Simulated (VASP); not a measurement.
# P2W: accuracy against cost in the PAW data sets and precision settings, part 2 of 3

How sensitive are energy, pressure and forces of P2W to the PAW data sets and precision settings? The series runs use LDA. The start is a cell from a database of measured crystal structures.

VASP 6.6.1, plane waves and PAW; the level of theory is named at each step.

So far. Step 5 (PAW data sets: GW 64: P GW W sv GW): With 48 valence electrons the pressure is -4.97 GPa, -0.78 GPa from the first of the series, after 14 cycles in 2 min. Step 6 (PAW data sets: hard 64: P h W): With 32 valence electrons the pressure is -4.49 GPa, -0.30 GPa from the first of the series, after 13 cycles in 56 s.

### 8. Precision settings: PREC = Low

This step: LDA; plane waves and PAW (P, W) (VASP 6.6.1).

PREC sets the FFT grids, and LREAL, ADDGRID and LASPH trade speed for accuracy.

The input, INCAR:

```
SYSTEM = P2W
PREC = Low
ENCUT = 400
EDIFF = 1E-06
NELM = 100
ISMEAR = -1
SIGMA = 0.05
LREAL = .FALSE.
ALGO = Normal
GGA = CA
NBANDS = 22
LASPH = .TRUE.
LORBIT = 11
LWAVE = .FALSE.
LCHARG = .FALSE.
KPAR = 4
ISIF = 2
```

The input, POSCAR:

```
P2W
1.0
    0.0000000000     -3.1680000000      0.0000000000
   -4.2500000000      1.5840000000      0.0000000000
   -0.5886594961      1.5840000000     -6.5065921737
P W
4 2
Direct
    0.8620000000      0.7481000000      0.9759000000
    0.1380000000      0.2519000000      0.0241000000
    0.4012000000      0.1992000000      0.6032000000
    0.5988000000      0.8008000000      0.3968000000
    0.1582000000      0.6099000000      0.7065000000
    0.8418000000      0.3901000000      0.2935000000
```

The input, KPOINTS:

```
Automatic mesh
0
Gamma
8 8 8
0 0 0
```

Potentials, in the order of the species: P and W (PBE family, release 64).

Started as:

```bash
> mpirun -np 4 vasp_std
```

The log of the run:

```text
[... set-up lines as in an earlier step ...]
 entering main loop
       N       E                     dE             d eps       ncg     rms          rms(c)
DAV:   1     0.857079539784E+02    0.85708E+02   -0.11899E+04  6600   0.104E+03
DAV:   2    -0.491285894804E+02   -0.13484E+03   -0.12684E+03  8692   0.232E+02
DAV:   3    -0.571771430306E+02   -0.80486E+01   -0.77635E+01  9194   0.514E+01
DAV:   4    -0.573523267925E+02   -0.17518E+00   -0.17349E+00  9024   0.781E+00
DAV:   5    -0.573560610399E+02   -0.37342E-02   -0.37291E-02  9078   0.103E+00    0.398E+01
DAV:   6    -0.558655671765E+02    0.14905E+01   -0.71048E+00 10380   0.130E+01    0.166E+01
DAV:   7    -0.556141103209E+02    0.25146E+00   -0.20747E+00  9156   0.813E+00    0.100E+01
DAV:   8    -0.554721010428E+02    0.14201E+00   -0.42104E-01  9404   0.423E+00    0.426E-01
DAV:   9    -0.554722214177E+02   -0.12037E-03   -0.33367E-02  8698   0.106E+00    0.357E-01
DAV:  10    -0.554719182878E+02    0.30313E-03   -0.19300E-03  8350   0.273E-01    0.196E-01
DAV:  11    -0.554718366170E+02    0.81671E-04   -0.32287E-04  8594   0.100E-01    0.740E-02
DAV:  12    -0.554718381309E+02   -0.15139E-05   -0.70068E-05  9070   0.454E-02    0.147E-02
DAV:  13    -0.554718372426E+02    0.88835E-06   -0.49573E-06  8426   0.134E-02
   1 F= -.55471837E+02 E0= -.55465047E+02  d E =-.135801E-01
```

Wall time 22 s (4 MPI ranks of AMD EPYC 7R43, shared host); peak memory 0.85 GiB.

OUTCAR, selected parts (step 8):

```text
   NELECT =      32.0000    total number of electrons

 E-fermi :   9.2634

 k-point     1 :       0.0000    0.0000    0.0000
  band No.  band energies     occupation
    ...
     12       6.2545      2.00000
     13       6.9331      2.00000
     14       7.0956      2.00000
     15       7.5283      2.00000
     16       8.9240      1.99775
     17       9.7005      0.00032
     18      10.2943      0.00000
     19      11.0563      0.00000
     20      12.2254      0.00000
     21      12.8696      0.00000
    ...

  Total       -2.4227329     -2.2109150     -2.2514024      0.0000000      0.0000000      0.0220768
  in kB      -44.3086409    -40.4347674    -41.1752276      0.0000000      0.0000000      0.4037554
  external PRESSURE =     -41.9728786 kB  Pullay stress =       0.0000000 kB

 POSITION                                       TOTAL-FORCE (eV/Angst)
 -----------------------------------------------------------------------------------
     -3.75390     -0.00000     -6.34978         0.088598     -0.000000      0.104835
     -1.08476      0.00000     -0.15681        -0.088598      0.000000     -0.104835
     -1.20168     -0.00000     -3.92478        -0.003747     -0.000000      0.141313
     -3.63698      0.00000     -2.58182         0.003747      0.000000     -0.141313
     -3.00796      1.58400     -4.59691         0.011095     -0.000000      0.032358
     -1.83070     -1.58400     -1.90968        -0.011095     -0.000000     -0.032358
 -----------------------------------------------------------------------------------
    total drift:                                0.000000      0.000000     -0.000000

  FREE ENERGIE OF THE ION-ELECTRON SYSTEM (eV)
  ---------------------------------------------------
  free  energy   TOTEN  =       -55.4718372426 eV

  energy  without entropy=      -55.4582571557  energy(sigma->0) =      -55.46504720

[... 9 parts as in an earlier step ...]

[... 8 further parts left out ...]
```

This step gave:

| Quantity | Value |
| --- | --- |
| free energy (TOTEN) | -55.4718 eV |
| energy at zero smearing | -55.4650 eV |
| Fermi energy | 9.263 eV |
| pressure | -4.197 GPa |

The series starts at -9.2442 eV an atom and -4.20 GPa, after 13 cycles in 22 s.

### 9. Precision settings: PREC = Medium

Edit INCAR of step 8 so:

```diff
@@ -1,3 +1,3 @@
 SYSTEM = P2W
-PREC = Low
+PREC = Medium
 ENCUT = 400
```

POSCAR is that of step 8.

KPOINTS is that of step 8.

Started as:

```bash
> mpirun -np 4 vasp_std
```

The log of the run:

```text
[... set-up lines as in an earlier step ...]
 entering main loop
       N       E                     dE             d eps       ncg     rms          rms(c)
DAV:   1     0.857078897062E+02    0.85708E+02   -0.11899E+04  6600   0.104E+03
DAV:   2    -0.491286580106E+02   -0.13484E+03   -0.12684E+03  8692   0.232E+02
DAV:   3    -0.571772052716E+02   -0.80485E+01   -0.77635E+01  9194   0.514E+01
DAV:   4    -0.573523889085E+02   -0.17518E+00   -0.17349E+00  9024   0.781E+00
[...]
DAV:  11    -0.554718960324E+02    0.81693E-04   -0.32290E-04  8594   0.100E-01    0.740E-02
DAV:  12    -0.554718975383E+02   -0.15059E-05   -0.70083E-05  9070   0.454E-02    0.147E-02
DAV:  13    -0.554718966505E+02    0.88773E-06   -0.49573E-06  8426   0.134E-02
   1 F= -.55471897E+02 E0= -.55465107E+02  d E =-.135795E-01
```

The job ended after 22 s (4 MPI ranks; peak memory 0.86 GiB).

From OUTCAR (step 9):

```text
  Total       -2.4186540     -2.2069661     -2.2510333      0.0000000      0.0000000      0.0207926
  in kB      -44.2340425    -40.3625463    -41.1684778      0.0000000      0.0000000      0.3802697
  external PRESSURE =     -41.9216889 kB  Pullay stress =       0.0000000 kB

 POSITION                                       TOTAL-FORCE (eV/Angst)
 -----------------------------------------------------------------------------------
     -3.75390     -0.00000     -6.34978         0.090348      0.000000      0.106224
     -1.08476      0.00000     -0.15681        -0.090348     -0.000000     -0.106224
     -1.20168     -0.00000     -3.92478        -0.003432      0.000000      0.138182
     -3.63698      0.00000     -2.58182         0.003432     -0.000000     -0.138182
     -3.00796      1.58400     -4.59691         0.010464     -0.000000      0.032093
     -1.83070     -1.58400     -1.90968        -0.010464      0.000000     -0.032093
 -----------------------------------------------------------------------------------
    total drift:                                0.000000     -0.000000      0.000000

  FREE ENERGIE OF THE ION-ELECTRON SYSTEM (eV)
  ---------------------------------------------------
  free  energy   TOTEN  =       -55.4718966505 eV

  energy  without entropy=      -55.4583171523  energy(sigma->0) =      -55.46510690

[... 2 parts as in an earlier step ...]

[... 1 further part left out ...]
[key lines of the parts left out:]
E-fermi :   9.2634
```

Against the first of the series the energy moves by -0.01 meV an atom and the pressure by +0.01 GPa, after 13 cycles in 22 s.

### 10. Precision settings: PREC = Normal

Edit INCAR of step 9 so:

```diff
@@ -1,3 +1,3 @@
 SYSTEM = P2W
-PREC = Medium
+PREC = Normal
 ENCUT = 400
```

POSCAR is that of step 9.

KPOINTS is that of step 9.

Started as:

```bash
> mpirun -np 4 vasp_std
```

The log of the run:

```text
[... set-up lines as in an earlier step ...]
 entering main loop
       N       E                     dE             d eps       ncg     rms          rms(c)
DAV:   1     0.857078143959E+02    0.85708E+02   -0.11899E+04  6600   0.104E+03
DAV:   2    -0.491287437680E+02   -0.13484E+03   -0.12684E+03  8692   0.232E+02
DAV:   3    -0.571772959620E+02   -0.80486E+01   -0.77635E+01  9194   0.514E+01
DAV:   4    -0.573524798382E+02   -0.17518E+00   -0.17349E+00  9024   0.781E+00
[...]
DAV:  11    -0.554719705468E+02    0.81705E-04   -0.32295E-04  8594   0.100E-01    0.740E-02
DAV:  12    -0.554719720604E+02   -0.15136E-05   -0.70094E-05  9070   0.454E-02    0.147E-02
DAV:  13    -0.554719711741E+02    0.88626E-06   -0.49561E-06  8426   0.134E-02
   1 F= -.55471971E+02 E0= -.55465181E+02  d E =-.135797E-01
```

Elapsed: 23 s, on 4 MPI ranks; peak memory 0.91 GiB; 82 s of CPU time.

OUTCAR, selected parts (step 10):

```text
  Total       -2.4167833     -2.2054729     -2.2490818      0.0000000      0.0000000      0.0221487
  in kB      -44.1998302    -40.3352379    -41.1327875      0.0000000      0.0000000      0.4050716
  external PRESSURE =     -41.8892852 kB  Pullay stress =       0.0000000 kB

 POSITION                                       TOTAL-FORCE (eV/Angst)
 -----------------------------------------------------------------------------------
     -3.75390     -0.00000     -6.34978         0.089736     -0.000000      0.105835
     -1.08476      0.00000     -0.15681        -0.089736      0.000000     -0.105835
     -1.20168     -0.00000     -3.92478        -0.004296     -0.000000      0.139000
     -3.63698      0.00000     -2.58182         0.004296     -0.000000     -0.139000
     -3.00796      1.58400     -4.59691         0.011061      0.000000      0.031796
     -1.83070     -1.58400     -1.90968        -0.011061     -0.000000     -0.031796
 -----------------------------------------------------------------------------------
    total drift:                               -0.000000     -0.000000      0.000000

  FREE ENERGIE OF THE ION-ELECTRON SYSTEM (eV)
  ---------------------------------------------------
  free  energy   TOTEN  =       -55.4719711741 eV

  energy  without entropy=      -55.4583914299  energy(sigma->0) =      -55.46518130

[... 2 parts as in an earlier step ...]

[... 1 further part left out ...]
[key lines of the parts left out:]
E-fermi :   9.2634
```

Against the first of the series the energy moves by -0.02 meV an atom and the pressure by +0.01 GPa, after 13 cycles in 23 s.

### 11. Precision settings: PREC = Single

Edit INCAR of step 10 so:

```diff
@@ -1,3 +1,3 @@
 SYSTEM = P2W
-PREC = Normal
+PREC = Single
 ENCUT = 400
```

POSCAR is that of step 10.

KPOINTS is that of step 10.

Started as:

```bash
> mpirun -np 4 vasp_std
```

The log of the run:

```text
[... set-up lines as in an earlier step ...]
 entering main loop
       N       E                     dE             d eps       ncg     rms          rms(c)
DAV:   1     0.857078740503E+02    0.85708E+02   -0.11899E+04  6600   0.104E+03
DAV:   2    -0.491286255204E+02   -0.13484E+03   -0.12684E+03  8692   0.232E+02
DAV:   3    -0.571771910596E+02   -0.80486E+01   -0.77635E+01  9194   0.514E+01
DAV:   4    -0.573523751779E+02   -0.17518E+00   -0.17349E+00  9024   0.781E+00
[...]
DAV:  11    -0.554718667203E+02    0.81697E-04   -0.32294E-04  8594   0.100E-01    0.740E-02
DAV:  12    -0.554718682337E+02   -0.15134E-05   -0.70091E-05  9070   0.454E-02    0.147E-02
DAV:  13    -0.554718673482E+02    0.88551E-06   -0.49565E-06  8426   0.134E-02
   1 F= -.55471867E+02 E0= -.55465077E+02  d E =-.135797E-01
```

Wall time 41 s (4 MPI ranks); peak memory 0.89 GiB; 2.6 min of CPU time.

OUTCAR, selected parts (step 11):

```text
  Total       -2.4170226     -2.2055311     -2.2455415      0.0000000      0.0000000      0.0225209
  in kB      -44.2042073    -40.3363018    -41.0680403      0.0000000      0.0000000      0.4118784
  external PRESSURE =     -41.8695165 kB  Pullay stress =       0.0000000 kB

 POSITION                                       TOTAL-FORCE (eV/Angst)
 -----------------------------------------------------------------------------------
     -3.75390     -0.00000     -6.34978         0.089542      0.000000      0.105508
     -1.08476      0.00000     -0.15681        -0.089542     -0.000000     -0.105508
     -1.20168     -0.00000     -3.92478        -0.004469     -0.000000      0.139438
     -3.63698      0.00000     -2.58182         0.004469      0.000000     -0.139438
     -3.00796      1.58400     -4.59691         0.011449      0.000000      0.031993
     -1.83070     -1.58400     -1.90968        -0.011449     -0.000000     -0.031993
 -----------------------------------------------------------------------------------
    total drift:                                0.000000      0.000000      0.000000

  FREE ENERGIE OF THE ION-ELECTRON SYSTEM (eV)
  ---------------------------------------------------
  free  energy   TOTEN  =       -55.4718673482 eV

  energy  without entropy=      -55.4582876178  energy(sigma->0) =      -55.46507748

[... 2 parts as in an earlier step ...]

[... 1 further part left out ...]
[key lines of the parts left out:]
E-fermi :   9.2634
```

Against the first of the series the energy moves by -0.01 meV an atom and the pressure by +0.01 GPa, after 13 cycles in 41 s.

### 12. Precision settings: PREC = Accurate

Edit INCAR of step 11 so:

```diff
@@ -1,3 +1,3 @@
 SYSTEM = P2W
-PREC = Single
+PREC = Accurate
 ENCUT = 400
```

POSCAR is that of step 11.

KPOINTS is that of step 11.

Started as:

```bash
> mpirun -np 4 vasp_std
```

The log of the run:

```text
[... set-up lines as in an earlier step ...]
 entering main loop
       N       E                     dE             d eps       ncg     rms          rms(c)
[... 13 cycles as in an earlier step ...]
   1 F= -.55472000E+02 E0= -.55465210E+02  d E =-.135797E-01
```

The job ended after 42 s (4 MPI ranks; peak memory 0.99 GiB; 2.6 min of CPU time).

Parts of OUTCAR (step 12):

```text
[... 6 parts as in an earlier step ...]

[... 1 further part left out ...]
[key lines of the parts left out:]
E-fermi :   9.2634
```

Against the first of the series the energy moves by -0.03 meV an atom and the pressure by +0.01 GPa, after 13 cycles in 42 s.

### 13. Precision settings: LREAL = Auto

Edit INCAR of step 12 so:

```diff
@@ -7,3 +7,3 @@
 SIGMA = 0.05
-LREAL = .FALSE.
+LREAL = Auto
 ALGO = Normal
```

POSCAR is that of step 12.

KPOINTS is that of step 12.

Started as:

```bash
> mpirun -np 4 vasp_std
```

The log of the run:

```text
[banner, memory and clock lines left out]
running    4 mpi-ranks, on    1 nodes
[...]
|                                                                             |
|               ----> ADVICE to this user running VASP <----                  |
|                                                                             |
|     You have a (more or less) 'small supercell' and for smaller cells       |
|     it is recommended to use the reciprocal-space projection scheme!        |
|     The real-space optimization is not efficient for small cells and it     |
|     is also less accurate ...                                               |
|     Therefore, set LREAL=.FALSE. in the INCAR file.                         |
|                                                                             |

 [... a notice as in an earlier step ...]

 LDA part: xc-table for (Slater(with rela. corr.)+CA(PZ))
 , standard interpolation
 POSCAR, INCAR and KPOINTS ok, starting setup
[...]
entering main loop
       N       E                     dE             d eps       ncg     rms          rms(c)
DAV:   1     0.857063719295E+02    0.85706E+02   -0.11899E+04  6600   0.104E+03
DAV:   2    -0.491296386195E+02   -0.13484E+03   -0.12684E+03  8692   0.232E+02
DAV:   3    -0.571781969785E+02   -0.80486E+01   -0.77635E+01  9194   0.514E+01
DAV:   4    -0.573533831206E+02   -0.17519E+00   -0.17349E+00  9024   0.781E+00
[...]
DAV:  11    -0.554729344307E+02    0.81687E-04   -0.32299E-04  8602   0.100E-01    0.741E-02
DAV:  12    -0.554729359326E+02   -0.15019E-05   -0.69988E-05  9062   0.453E-02    0.146E-02
DAV:  13    -0.554729350489E+02    0.88362E-06   -0.49420E-06  8426   0.133E-02
   1 F= -.55472935E+02 E0= -.55466145E+02  d E =-.135801E-01
```

Wall time 85 s (4 MPI ranks); peak memory 0.86 GiB.

OUTCAR, selected parts (step 13):

```text
  Total       -2.4125120     -2.2019014     -2.2400129      0.0000000      0.0000000      0.0217931
  in kB      -44.1217147    -40.2699185    -40.9669301      0.0000000      0.0000000      0.3985676
  external PRESSURE =     -41.7861878 kB  Pullay stress =       0.0000000 kB

 POSITION                                       TOTAL-FORCE (eV/Angst)
 -----------------------------------------------------------------------------------
     -3.75390     -0.00000     -6.34978         0.089626      0.000000      0.105740
     -1.08476      0.00000     -0.15681        -0.089626     -0.000000     -0.105740
     -1.20168     -0.00000     -3.92478        -0.003558      0.000000      0.139337
     -3.63698      0.00000     -2.58182         0.003558     -0.000000     -0.139337
     -3.00796      1.58400     -4.59691         0.012337      0.000000      0.033282
     -1.83070     -1.58400     -1.90968        -0.012337      0.000000     -0.033282
 -----------------------------------------------------------------------------------
    total drift:                               -0.000000      0.000000      0.000000

  FREE ENERGIE OF THE ION-ELECTRON SYSTEM (eV)
  ---------------------------------------------------
  free  energy   TOTEN  =       -55.4729350489 eV

  energy  without entropy=      -55.4593549211  energy(sigma->0) =      -55.46614499

[... 2 parts as in an earlier step ...]

[... 1 further part left out ...]
[key lines of the parts left out:]
E-fermi :   9.2634
```

Against PREC = Accurate, on which this run builds, the energy moves by -0.16 meV an atom and the pressure by +0.01 GPa, after 13 cycles in 85 s.

### 14. Precision settings: ADDGRID on

Edit INCAR of step 13 so:

```diff
@@ -7,3 +7,3 @@
 SIGMA = 0.05
-LREAL = Auto
+LREAL = .FALSE.
 ALGO = Normal
@@ -17 +17,2 @@
 ISIF = 2
+ADDGRID = .TRUE.
```

POSCAR is that of step 13.

KPOINTS is that of step 13.

Started as:

```bash
> mpirun -np 4 vasp_std
```

The log of the run:

```text
[... set-up lines as in an earlier step ...]
 entering main loop
       N       E                     dE             d eps       ncg     rms          rms(c)
DAV:   1     0.857077758769E+02    0.85708E+02   -0.11899E+04  6600   0.104E+03
DAV:   2    -0.491287516211E+02   -0.13484E+03   -0.12684E+03  8692   0.232E+02
DAV:   3    -0.571773223802E+02   -0.80486E+01   -0.77635E+01  9194   0.514E+01
DAV:   4    -0.573525066507E+02   -0.17518E+00   -0.17349E+00  9024   0.781E+00
[...]
DAV:  11    -0.554719968215E+02    0.81702E-04   -0.32295E-04  8594   0.100E-01    0.740E-02
DAV:  12    -0.554719983347E+02   -0.15132E-05   -0.70093E-05  9070   0.454E-02    0.147E-02
DAV:  13    -0.554719974495E+02    0.88527E-06   -0.49564E-06  8426   0.134E-02
   1 F= -.55471997E+02 E0= -.55465208E+02  d E =-.135797E-01
```

Run time: 48 s. Hardware: 4 MPI ranks; peak memory 1.3 GiB.

(Part 2 of 3 ends here.)

[Lines on the potential files, build, host, timing and source positions are cut from VASP's logs without a mark.]

[Logs are printed without paths, hosts, clocks, repeated set-up lines and the standing remarks that a program may print on its own settings, such as how far it seeks lower states.]

[Hosts, paths, dates, database ids (printed as entryN), source tags and the programs' standing remarks are cut or masked in the printed files.]

[A measured line is paired with the nearest computed mode of its activity, which favours agreement.]

[In band tables of VASP the shares of atoms and orbitals are scaled to a sum of 1 inside the atoms' spheres.]
